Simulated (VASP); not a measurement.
# TaRu (P4/mmm) in VASP: single point with r2SCAN

Aim: the single point of TaRu with r2SCAN.

Program: VASP 6.6.1. These are calculated values, not measurements. Logs are shortened: lines on timing, memory, paths and dates and some standing lists are left out, and cuts for length are marked.

## 1. The cell of the first run

The structure is tetragonal, space group P4/mmm (No. 123). The conventional cell has a = 3.053 Å, b = 3.053 Å, c = 3.118 Å, α = 90.00°, β = 90.00°, γ = 90.00°. Ta (site symmetry 4/mmm) has 8 Ru at 2.66 Å and 6 Ta at 3.05 to 3.12 Å within 3.5 Å. Within 3.5 Å of Ru (site symmetry 4/mmm) lie 8 Ta at 2.66 Å and 6 Ru at 3.05 to 3.12 Å.

## 2. Single point, r2SCAN (strain +0.000 along x and y, -0.080 along z)

File POSCAR:

```
TaRu
1.0
    3.0530000000      0.0000000000      0.0000000000
    0.0000000000      3.0530000000      0.0000000000
    0.0000000000      0.0000000000      3.1178800000
Ta Ru
1 1
Direct
    0.5000000000      0.5000000000      0.5000000000
    0.0000000000      0.0000000000      0.0000000000
```

File INCAR.step1:

```
SYSTEM = TaRu
ALGO = Normal
EDIFF = 1E-5
ENCUT = 550
GGA = PE
GGA_COMPAT = .FALSE.
ISMEAR = 0
LASPH = .TRUE.
LCHARG = .FALSE.
LREAL = .FALSE.
LWAVE = .TRUE.
NBANDS = 20
NELM = 120
PREC = Accurate
SIGMA = 0.15
```

File INCAR.step2:

```
SYSTEM = TaRu
ALGO = Normal
EDIFF = 1E-6
ENCUT = 550
GGA_COMPAT = .FALSE.
ISIF = 2
ISMEAR = 0
ISTART = 1
LASPH = .TRUE.
LCHARG = .FALSE.
LMIXTAU = .TRUE.
LREAL = .FALSE.
LWAVE = .FALSE.
METAGGA = R2SCAN
NBANDS = 20
NELM = 120
PREC = Accurate
SIGMA = 0.15
```

File KPOINTS:

```
k-points
0
G
  16 16 14
  0 0 0
```

Potentials or basis: VASP PAW PBE potentials, release 64 (Ta_pv, Ru_pv).

The run is started by

```console
$ cat potpaw_PBE.64/Ta_pv/POTCAR potpaw_PBE.64/Ru_pv/POTCAR > POTCAR
$ cp INCAR.step1 INCAR
$ mpirun -np 1 vasp_std > vasp.out
$ cp INCAR.step2 INCAR
$ mpirun -np 1 vasp_std > vasp.out
```

OUTCAR:

```text
SYSTEM = TaRu
   EDIFF = 1E-6
   ENCUT = 550
   ISIF = 2
   ISMEAR = 0
   ISTART = 1
   LASPH = .TRUE.
   LREAL = .FALSE.
   METAGGA = R2SCAN
   NELM = 120
   PREC = Accurate

 ion  position               nearest neighbor table
   1  0.500  0.500  0.500-   2 2.66   2 2.66   2 2.66   2 2.66   2 2.66   2 2.66   2 2.66   2 2.66

   2  0.000  0.000  0.000-   1 2.66   1 2.66   1 2.66   1 2.66   1 2.66   1 2.66   1 2.66   1 2.66

  LATTYP: Found a simple tetragonal cell.
 ALAT       =     3.0530000000
 C/A-ratio  =     1.0212512283

  Lattice vectors:

 A1 = (   3.0530000000,   0.0000000000,   0.0000000000)
 A2 = (   0.0000000000,   3.0530000000,   0.0000000000)
 A3 = (   0.0000000000,   0.0000000000,   3.1178800000)

Analysis of symmetry for initial positions (statically):
=====================================================================
 Subroutine PRICEL returns:
 Original cell was already a primitive cell.

 Routine SETGRP: Setting up the symmetry group for a
 simple tetragonal supercell.

 Subroutine GETGRP returns: Found 16 space group operations
 (whereof 16 operations were pure point group operations)
 out of a pool of 16 trial point group operations.

The static configuration has the point symmetry D_4h.

Analysis of symmetry for dynamics (positions and initial velocities):
=====================================================================
 Subroutine PRICEL returns:
 Original cell was already a primitive cell.

 Routine SETGRP: Setting up the symmetry group for a
 simple tetragonal supercell.

 Subroutine GETGRP returns: Found 16 space group operations
 (whereof 16 operations were pure point group operations)
 out of a pool of 16 trial point group operations.

The dynamic configuration has the point symmetry D_4h.

 Subroutine INISYM returns: Found 16 space group operations
 (whereof 16 operations are pure point group operations),
 and found     1 'primitive' translations

----------------------------------------------------------------------------------------

                                     Primitive cell

  volume of cell :      29.0612

  direct lattice vectors                    reciprocal lattice vectors
     3.053000000  0.000000000  0.000000000     0.327546675  0.000000000  0.000000000
     0.000000000  3.053000000  0.000000000     0.000000000  0.327546675  0.000000000
[... 75 lines left out ...]
 SYSTEM =  TaRu
   PREC   = accura    normal or accurate (medium, high low for compatibility)
   ISTART =      1    job   : 0-new  1-cont  2-samecut
   ICHARG =      0    charge: 1-file 2-atom 10-const
   ISPIN  =      1    spin polarized calculation?
   LNONCOLLINEAR =      F non collinear calculations
   LSORBIT =      F    spin-orbit coupling
   LASPH  =      T    aspherical Exc in radial PAW
   ENCUT  =  550.0 eV  40.42 Ry    6.36 a.u.   5.84  5.84  5.96*2*pi/ulx,y,z
   NELM   =    120;   NELMIN=  2; NELMDL=  0     # of ELM steps
   EDIFF  = 0.1E-05   stopping-criterion for ELM
   LREAL  =      F    real-space projection
   EDIFFG = 0.1E-04   stopping-criterion for IOM
   NSW    =      0    number of steps for IOM
   IBRION =     -1    ionic relax: 0-MD 1-quasi-New 2-CG
   NFREE  =      0    steps in history (QN), initial steepest desc. (CG)
   ISIF   =      2    stress and relaxation
   ISYM   =      2    0-nonsym 1-usesym 2-fastsym
   POTIM  = 0.5000    time-step for ionic-motion
   TEBEG  =    0.0;   TEEND  =   0.0 temperature during run
   PSTRESS=    0.0 pullay stress
   NELECT =      25.0000    total number of electrons
   NUPDOWN=      -1.0000    fix difference up-down
   EMIN   =  10.00;   EMAX   =-10.00  energy-range for DOS
   EFERMI =   0.00;   METHOD = LEGACY
   ISMEAR =     0;   SIGMA  =   0.15  broadening in eV -4-tet -1-fermi 0-gaus
   EFERMI_NEDOS =   21; number of points for ismear=-14 and -15
   IALGO  =     38    algorithm
   IMIX   =      4    mixing-type and parameters
     AMIX     =   0.40;   BMIX     =  1.00
     AMIX_MAG =   1.60;   BMIX_MAG =  1.00
  volume/ion in A,a.u.               =      14.53        98.06
  Fermi-wavevector in a.u.,A,eV,Ry     =   1.556983  2.942271 32.983184  2.424196
  Thomas-Fermi vector in A             =   2.660699
   LORBIT       =      0    0 simple, 1 ext, 2 COOP (PROOUT), +10 PAW based schemes
   METAGGA = R2SCAN    functional components
   LHFCALC =     F    Hartree Fock is set to
   AEXX    =    0.0000 exact exchange contribution
   IVDW    =     0    specifies the selected vdW correction
   LEPSILON=     F    determine dielectric tensor
   LRPA    =     F    only Hartree local field effects (RPA)
 non-spin polarized calculation
 Gauss-broadening in eV      SIGMA  =   0.15
  energy-cutoff  :      550.00
  volume of cell :       29.06
 maximum number of plane-waves:       872
 NGX is ok and might be reduce to    24
   NGX = 11   NGY = 11   NGZ = 11

 number of electron      25.0000005 magnetization

 Free energy of the ion-electron system (eV)
  ---------------------------------------------------
  ext. energy  EPLUGINS =         0.00000000
  ---------------------------------------------------
  free energy    TOTEN  =       -74.46371885 eV

  energy without entropy =      -74.43710857  energy(sigma->0) =      -74.45041371

 E-fermi :  10.7458     XC(G=0): -15.0282

 val. band max:       10.7445838853   @ k =   0.4375   0.0625   0.0714
 cond. band min:      10.7470769116   @ k =   0.1875   0.1875   0.5000
 fundamental gap:      0.0024930264
 Fermi energy:        10.7458429580

 k-point     1 :       0.0000    0.0000    0.0000
  band No.  band energies     occupation
      1     -34.1380      2.00000
      2     -34.1372      2.00000
      3     -34.1372      2.00000
      4     -25.4469      2.00000
      5     -25.4109      2.00000
      6     -25.4109      2.00000
[... 541 lines left out ...]
     19      19.1085      0.00000
     20      21.0917      0.00000

 [... further k-points ...]
[... 5 lines left out ...]
  --------------------------------------------------------------------------------------
  -------------------------------------------------------------------------------------
  Total        4.3667400      4.3667400      5.3802563      0.0000000      0.0000000      0.0000000
  in kB      240.7436870    240.7436870    296.6200762      0.0000000      0.0000000      0.0000000
  external PRESSURE =     259.3691500 kB  Pullay stress =       0.0000000 kB

 VOLUME and BASIS-vectors are now :
 -----------------------------------------------------------------------------
  energy-cutoff  :      550.00
  volume of cell :       29.06
      direct lattice vectors                 reciprocal lattice vectors
     3.053000000  0.000000000  0.000000000     0.327546675  0.000000000  0.000000000
     0.000000000  3.053000000  0.000000000     0.000000000  0.327546675  0.000000000
     0.000000000  0.000000000  3.117880000     0.000000000  0.000000000  0.320730753

 POSITION                                       TOTAL-FORCE (eV/Angst)
 -----------------------------------------------------------------------------------
      1.52650      1.52650      1.55894         0.000000      0.000000      0.000000
      0.00000      0.00000      0.00000         0.000000      0.000000      0.000000
 -----------------------------------------------------------------------------------
    total drift:                                0.000000      0.000000     -0.000000

  FREE ENERGIE OF THE ION-ELECTRON SYSTEM (eV)
  ---------------------------------------------------
  free  energy   TOTEN  =       -74.4637188514 eV

  energy  without entropy=      -74.4371085684  energy(sigma->0) =      -74.45041371
```

OUTCAR.step1:

```text
SYSTEM = TaRu
   EDIFF = 1E-5
   ENCUT = 550
   GGA = PE
   ISMEAR = 0
   LASPH = .TRUE.
   LREAL = .FALSE.
[... 775 lines left out ...]
      1.52650      1.52650      1.55894         0.000000      0.000000      0.000000
      0.00000      0.00000      0.00000         0.000000      0.000000      0.000000
 -----------------------------------------------------------------------------------
    total drift:                                0.000000      0.000000     -0.000000

  FREE ENERGIE OF THE ION-ELECTRON SYSTEM (eV)
  ---------------------------------------------------
  free  energy   TOTEN  =       -21.3614566032 eV

  energy  without entropy=      -21.3330635255  energy(sigma->0) =      -21.34726006
```

It took 14 min on 1 thread of Oxide Virtual Turin-like, shared host; peak memory 0.3 GiB.

What came out:

```
Free energy            : -74.4637 eV
Pressure               : 25.9 GPa
Band gap on the k mesh : zero (an odd number of electrons rules out a gap without spin polarisation)
```

Caveat: the cell differs from its parent crystal (strain +0.000 along x and y, -0.080 along z); the stress differs along the axes, from 24 to 30 GPa; the PAW data sets were made with another functional, which shifts forces and pressure a little; spin-orbit coupling is left out, which moves the levels of the heavy elements.
